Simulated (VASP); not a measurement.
# Ti3AlC2 (P6_3/mmc) in VASP: single point with PBEsol

Aim: the single point of Ti3AlC2 with PBEsol.

Everything below comes from runs of VASP 6.6.1. Logs are shortened: lines on timing, memory, paths and dates and some standing lists are left out, and cuts for length are marked.

## Step 1: The cell of the first run

The structure is hexagonal, space group P6_3/mmc (No. 194). Conventional cell: a = 3.050 Å, b = 3.050 Å, c = 18.501 Å, α = 90.00°, β = 90.00°, γ = 120.00°. Within 3.1 Å of Ti (site symmetry -3m) lie 6 C at 2.18 Å and 12 Ti at 2.93 to 3.05 Å. Within 2.7 Å of Ti (site symmetry 3m) lie 3 C at 2.06 Å. Al (site symmetry -6m2) has 6 Ti at 2.88 Å and 6 Al at 3.05 Å and 6 C at 3.78 Å within 3.8 Å. C (site symmetry 3m) has 6 Ti at 2.06 to 2.18 Å within 2.7 Å.

## Step 2: Single point, PBEsol

Input file INCAR:

```
SYSTEM = Ti3AlC2
ALGO = Normal
EDIFF = 1E-6
ENCUT = 600
GGA = PS
GGA_COMPAT = .FALSE.
ISIF = 2
ISMEAR = -1
LASPH = .TRUE.
LCHARG = .FALSE.
LREAL = .FALSE.
LWAVE = .FALSE.
NBANDS = 59
NELM = 120
PREC = Accurate
SIGMA = 0.05
```

Input file KPOINTS:

```
k-points
0
G
  12 12 2
  0 0 0
```

Input file POSCAR:

```
Ti3AlC2
1.0
    3.0504220956      0.0000000000      0.0000000000
   -1.5252110478      2.6417430271      0.0000000000
    0.0000000000      0.0000000000     18.5014449666
Ti Al C
6 2 4
Direct
    0.0000000000      0.0000000000      0.0000000000
    0.0000000000      0.0000000000      0.5000000000
    0.3333333333      0.6666666667      0.1268674464
    0.6666666667      0.3333333333      0.6268674464
    0.3333333333      0.6666666667      0.3731325536
    0.6666666667      0.3333333333      0.8731325536
    0.0000000000      0.0000000000      0.2500000000
    0.0000000000      0.0000000000      0.7500000000
    0.3333333333      0.6666666667      0.5691697493
    0.6666666667      0.3333333333      0.0691697493
    0.3333333333      0.6666666667      0.9308302507
    0.6666666667      0.3333333333      0.4308302507
```

Potentials or basis: VASP PAW PBE potentials, release 64 (Ti_sv, Al, C).

On the command line:

```console
> cat potpaw_PBE.64/Ti_sv/POTCAR potpaw_PBE.64/Al/POTCAR potpaw_PBE.64/C/POTCAR > POTCAR
> mpirun -np 1 vasp_std > vasp.out
```

OUTCAR:

```text
SYSTEM = Ti3AlC2
   EDIFF = 1E-6
   ENCUT = 600
   GGA = PS
   ISIF = 2
   ISMEAR = -1
   LASPH = .TRUE.
   LREAL = .FALSE.
   NELM = 120
   PREC = Accurate

 ion  position               nearest neighbor table
   1  0.000  0.000  0.000-  10 2.18  11 2.18  10 2.18  11 2.18  10 2.18  11 2.18
   2  0.000  0.000  0.500-   9 2.18  12 2.18  12 2.18   9 2.18  12 2.18   9 2.18
   3  0.333  0.667  0.127-  10 2.06  10 2.06  10 2.06   7 2.88   7 2.88   7 2.88
   4  0.667  0.333  0.627-   9 2.06   9 2.06   9 2.06   8 2.88   8 2.88   8 2.88
   5  0.333  0.667  0.373-  12 2.06  12 2.06  12 2.06   7 2.88   7 2.88   7 2.88
   6  0.667  0.333  0.873-  11 2.06  11 2.06  11 2.06   8 2.88   8 2.88   8 2.88
   7  0.000  0.000  0.250-   3 2.88   5 2.88   3 2.88   5 2.88   3 2.88   5 2.88
   8  0.000  0.000  0.750-   4 2.88   6 2.88   4 2.88   6 2.88   4 2.88   6 2.88
   9  0.333  0.667  0.569-   4 2.06   4 2.06   4 2.06   2 2.18   2 2.18   2 2.18
  10  0.667  0.333  0.069-   3 2.06   3 2.06   3 2.06   1 2.18   1 2.18   1 2.18
  11  0.333  0.667  0.931-   6 2.06   6 2.06   6 2.06   1 2.18   1 2.18   1 2.18
  12  0.667  0.333  0.431-   5 2.06   5 2.06   5 2.06   2 2.18   2 2.18   2 2.18

  LATTYP: Found a hexagonal cell.
 ALAT       =     3.0504220956
 C/A-ratio  =     6.0652081537

  Lattice vectors:

 A1 = (   3.0504220956,   0.0000000000,   0.0000000000)
 A2 = (  -1.5252110478,   2.6417430271,   0.0000000000)
 A3 = (   0.0000000000,   0.0000000000,  18.5014449666)

Analysis of symmetry for initial positions (statically):
=====================================================================
 Subroutine PRICEL returns:
 Original cell was already a primitive cell.

 Routine SETGRP: Setting up the symmetry group for a
 hexagonal supercell.

 Subroutine GETGRP returns: Found 24 space group operations
 (whereof 12 operations were pure point group operations)
 out of a pool of 24 trial point group operations.

The static configuration has the point symmetry D_3d.
 The point group associated with its full space group is D_6h.

Analysis of symmetry for dynamics (positions and initial velocities):
=====================================================================
 Subroutine PRICEL returns:
 Original cell was already a primitive cell.

 Routine SETGRP: Setting up the symmetry group for a
 hexagonal supercell.

 Subroutine GETGRP returns: Found 24 space group operations
 (whereof 12 operations were pure point group operations)
 out of a pool of 24 trial point group operations.

The dynamic configuration has the point symmetry D_3d.
 The point group associated with its full space group is D_6h.

 Subroutine INISYM returns: Found 24 space group operations
 (whereof 12 operations are pure point group operations),
 and found     1 'primitive' translations

----------------------------------------------------------------------------------------

                                     Primitive cell

  volume of cell :     149.0926

  direct lattice vectors                    reciprocal lattice vectors
     3.050422096  0.000000000  0.000000000     0.327823484  0.189268977  0.000000000
    -1.525211048  2.641743027  0.000000000     0.000000000  0.378537954  0.000000000
     0.000000000  0.000000000 18.501444967     0.000000000  0.000000000  0.054049832

  length of vectors
     3.050422096  3.050422096 18.501444967     0.378537954  0.378537954  0.054049832

  position of ions in fractional coordinates (direct lattice)
     0.000000000  0.000000000  0.000000000
     0.000000000  0.000000000  0.500000000
     0.333333333  0.666666667  0.126867446
     0.666666667  0.333333333  0.626867446
     0.333333333  0.666666667  0.373132554
     0.666666667  0.333333333  0.873132554
     0.000000000  0.000000000  0.250000000
     0.000000000  0.000000000  0.750000000
     0.333333333  0.666666667  0.569169749
     0.666666667  0.333333333  0.069169749
     0.333333333  0.666666667  0.930830251
     0.666666667  0.333333333  0.430830251

  ion indices of the primitive-cell ions
   primitive index   ion index
                 1           1
                 2           2
                 3           3
                 4           4
                 5           5
                 6           6
                 7           7
                 8           8
                 9           9
                10          10
                11          11
                12          12

----------------------------------------------------------------------------------------

 KPOINTS: k-points

Automatic generation of k-mesh.
 Grid dimensions read from file:
 generate k-points for:   12   12    2

 Generating k-lattice:

  Cartesian coordinates                     Fractional coordinates (reciprocal lattice)
     0.027318624  0.015772415  0.000000000     0.083333333  0.000000000  0.000000000
     0.000000000  0.031544829  0.000000000     0.000000000  0.083333333  0.000000000
     0.000000000  0.000000000  0.027024916     0.000000000  0.000000000  0.500000000

  Length of vectors
     0.031544829  0.031544829  0.027024916

  Shift w.r.t. Gamma in fractional coordinates (k-lattice)
     0.000000000  0.000000000  0.000000000

 Subroutine IBZKPT returns following result:
 ===========================================

 Found     38 irreducible k-points:

 Following reciprocal coordinates:
            Coordinates               Weight
  0.000000  0.000000  0.000000      1.000000
  0.083333 -0.000000  0.000000      6.000000
  0.166667  0.000000  0.000000      6.000000
  0.250000 -0.000000  0.000000      6.000000
  0.333333  0.000000  0.000000      6.000000
  0.416667 -0.000000  0.000000      6.000000
[... 16 lines left out ...]
  0.250000 -0.000000  0.500000      6.000000
  0.333333  0.000000  0.500000      6.000000
 [... further k-points ...]
   k-points           NKPTS =     38   k-points in BZ     NKDIM =     38   number of bands    NBANDS=     59
   number of dos      NEDOS =    301   number of ions     NIONS =     12
   total plane-waves  NPLWV =  86400
   dimension x,y,z NGX =    24 NGY =   24 NGZ =  150
   dimension x,y,z NGXF=    48 NGYF=   48 NGZF=  300
   ions per type =               6   2   4
   NGX,Y,Z   is equivalent  to a cutoff of  13.08, 13.08, 13.48 a.u.
   NGXF,Y,Z  is equivalent  to a cutoff of  26.16, 26.16, 26.96 a.u.
 SYSTEM =  Ti3AlC2
   PREC   = accura    normal or accurate (medium, high low for compatibility)
   ISTART =      0    job   : 0-new  1-cont  2-samecut
   ICHARG =      2    charge: 1-file 2-atom 10-const
   ISPIN  =      1    spin polarized calculation?
   LNONCOLLINEAR =      F non collinear calculations
   LSORBIT =      F    spin-orbit coupling
   LASPH  =      T    aspherical Exc in radial PAW
   ENCUT  =  600.0 eV  44.10 Ry    6.64 a.u.   6.09  6.09 36.95*2*pi/ulx,y,z
   NELM   =    120;   NELMIN=  2; NELMDL= -5     # of ELM steps
   EDIFF  = 0.1E-05   stopping-criterion for ELM
   LREAL  =      F    real-space projection
   EDIFFG = 0.1E-04   stopping-criterion for IOM
   NSW    =      0    number of steps for IOM
   IBRION =     -1    ionic relax: 0-MD 1-quasi-New 2-CG
   NFREE  =      0    steps in history (QN), initial steepest desc. (CG)
   ISIF   =      2    stress and relaxation
   ISYM   =      2    0-nonsym 1-usesym 2-fastsym
   POTIM  = 0.5000    time-step for ionic-motion
   TEBEG  =    0.0;   TEEND  =   0.0 temperature during run
   PSTRESS=    0.0 pullay stress
   NELECT =      94.0000    total number of electrons
   NUPDOWN=      -1.0000    fix difference up-down
   EMIN   =  10.00;   EMAX   =-10.00  energy-range for DOS
   EFERMI =   0.00;   METHOD = LEGACY
   ISMEAR =    -1;   SIGMA  =   0.05  broadening in eV -4-tet -1-fermi 0-gaus
   EFERMI_NEDOS =   21; number of points for ismear=-14 and -15
   IALGO  =     38    algorithm
   IMIX   =      4    mixing-type and parameters
     AMIX     =   0.40;   BMIX     =  1.00
     AMIX_MAG =   1.60;   BMIX_MAG =  1.00
  volume/ion in A,a.u.               =      12.42        83.84
  Fermi-wavevector in a.u.,A,eV,Ry     =   1.403779  2.652758 26.811578  1.970595
  Thomas-Fermi vector in A             =   2.526407
   LORBIT       =      0    0 simple, 1 ext, 2 COOP (PROOUT), +10 PAW based schemes
   GGA     = PS    functional components
   LHFCALC =     F    Hartree Fock is set to
   AEXX    =    0.0000 exact exchange contribution
   IVDW    =     0    specifies the selected vdW correction
   LEPSILON=     F    determine dielectric tensor
   LRPA    =     F    only Hartree local field effects (RPA)
 non-spin polarized calculation
  energy-cutoff  :      600.00
  volume of cell :      149.09
 maximum number of plane-waves:      5028
   NGX = 13   NGY = 13   NGZ = 73

 number of electron      93.9999982 magnetization

 Free energy of the ion-electron system (eV)
  ---------------------------------------------------
  ext. energy  EPLUGINS =         0.00000000
  ---------------------------------------------------
  free energy    TOTEN  =      -106.79922470 eV

  energy without entropy =     -106.76466373  energy(sigma->0) =     -106.78194421

 E-fermi :   8.4832     XC(G=0): -11.9422

 val. band max:        8.4825620886   @ k =   0.1667   0.0000   0.0000
 cond. band min:       8.4976365890   @ k =   0.1667   0.0000   0.5000
 fundamental gap:      0.0150745004
 Fermi energy:         8.4831692926

 k-point     1 :       0.0000    0.0000    0.0000
  band No.  band energies     occupation
      1     -47.7879      2.00000
      2     -47.7879      2.00000
      3     -47.7344      2.00000
      4     -47.7344      2.00000
      5     -47.6975      2.00000
      6     -47.6975      2.00000
[... 51 lines left out ...]
     58      10.4026      0.00000
     59      11.3725      0.00000

 k-point     2 :       0.0833   -0.0000    0.0000
  band No.  band energies     occupation
      1     -47.7832      2.00000
      2     -47.7831      2.00000
      3     -47.7310      2.00000
      4     -47.7309      2.00000
      5     -47.6954      2.00000
      6     -47.6953      2.00000
[... 51 lines left out ...]
     58      10.5757      0.00000
     59      11.3627      0.00000

 k-point     3 :       0.1667    0.0000    0.0000
  band No.  band energies     occupation
      1     -47.7699      2.00000
      2     -47.7698      2.00000
      3     -47.7215      2.00000
      4     -47.7215      2.00000
      5     -47.6897      2.00000
      6     -47.6897      2.00000
[... 1238 lines left out ...]
      5     -47.6826      2.00000
      6     -47.6826      2.00000
[... 51 lines left out ...]
     58      10.7630      0.00000
     59      11.5773      0.00000

 k-point    24 :       0.3333    0.0000    0.5000
  band No.  band energies     occupation
      1     -47.7306      2.00000
      2     -47.7306      2.00000
      3     -47.6956      2.00000
      4     -47.6956      2.00000
      5     -47.6768      2.00000
      6     -47.6768      2.00000
[... 51 lines left out ...]
     58      11.1919      0.00000
     59      11.3992      0.00000

 [... further k-points ...]

------------------------ aborting loop because EDIFF is reached ----------------------------------------

  FORCE on cell =-STRESS in cart. coord.  units (eV):
  Direction    XX          YY          ZZ          XY          YZ          ZX
  --------------------------------------------------------------------------------------
  -------------------------------------------------------------------------------------
  Total        0.1266464      0.1266464      0.1414749      0.0000000      0.0000000     -0.0000000
  in kB        1.3609665      1.3609665      1.5203164      0.0000000      0.0000000     -0.0000000
  external PRESSURE =       1.4140831 kB  Pullay stress =       0.0000000 kB

 VOLUME and BASIS-vectors are now :
 -----------------------------------------------------------------------------
  energy-cutoff  :      600.00
  volume of cell :      149.09
      direct lattice vectors                 reciprocal lattice vectors
     3.050422096  0.000000000  0.000000000     0.327823484  0.189268977  0.000000000
    -1.525211048  2.641743027  0.000000000     0.000000000  0.378537954  0.000000000
     0.000000000  0.000000000 18.501444967     0.000000000  0.000000000  0.054049832

 POSITION                                       TOTAL-FORCE (eV/Angst)
 -----------------------------------------------------------------------------------
      0.00000      0.00000      0.00000        -0.000000      0.000000     -0.000000
      0.00000      0.00000      9.25072        -0.000000      0.000000     -0.000000
     -0.00000      1.76116      2.34723         0.000000     -0.000000      0.019179
      1.52521      0.88058     11.59795        -0.000000      0.000000      0.019179
     -0.00000      1.76116      6.90349         0.000000     -0.000000     -0.019179
      1.52521      0.88058     16.15421         0.000000      0.000000     -0.019179
      0.00000      0.00000      4.62536        -0.000000      0.000000     -0.000000
      0.00000      0.00000     13.87608        -0.000000      0.000000     -0.000000
     -0.00000      1.76116     10.53046         0.000000     -0.000000     -0.003274
      1.52521      0.88058      1.27974        -0.000000      0.000000     -0.003274
     -0.00000      1.76116     17.22170         0.000000     -0.000000      0.003274
      1.52521      0.88058      7.97098        -0.000000      0.000000      0.003274
 -----------------------------------------------------------------------------------
    total drift:                                0.000000     -0.000000     -0.000000

  FREE ENERGIE OF THE ION-ELECTRON SYSTEM (eV)
  ---------------------------------------------------
  free  energy   TOTEN  =      -106.7992246977 eV

  energy  without entropy=     -106.7646637314  energy(sigma->0) =     -106.78194421
```

Run time: 13 min. Hardware: 1 thread of Oxide Virtual Turin-like, shared host; peak memory 0.44 GiB.

What came out:

* Free energy: -106.7992 eV
* Pressure: 0.1 GPa
* Largest force: 0.019 eV/Å
* Band gap on the k mesh: zero (bands 47 and 48 overlap by 1.59 eV)

Forces in eV/Å, atoms in the order of the input:
```
Ti   0.000  0.000  0.000
Ti   0.000  0.000  0.000
Ti   0.000  0.000  0.019
Ti   0.000  0.000  0.019
Ti   0.000  0.000 -0.019
Ti   0.000  0.000 -0.019
Al   0.000  0.000  0.000
Al   0.000  0.000  0.000
C    0.000  0.000 -0.003
C    0.000  0.000 -0.003
C    0.000  0.000  0.003
C    0.000  0.000  0.003
```

Levels at points of the mesh, in eV from the Fermi level:
```csv
k point,band 44,band 45,band 46,band 47,band 48,band 49,band 50,band 51,band 52,band 53
"(0.00, 0.00, 0.00)",-1.08,0.64,0.74,0.74,0.75,0.75,0.76,1.82,1.82,1.84
"(0.50, 0.00, 0.00)",-1.58,-1.54,-1.52,-0.73,-0.73,1.60,1.91,1.95,2.48,2.55
"(0.00, 0.00, 0.50)",-1.36,0.71,0.71,0.74,0.74,0.74,0.74,1.83,1.83,1.83
"(0.50, 0.00, 0.50)",-1.59,-1.53,-1.53,-0.73,-0.73,1.68,1.68,2.31,2.31,2.55
```

Caveat: the PAW data sets were made with another functional, which shifts forces and pressure a little.
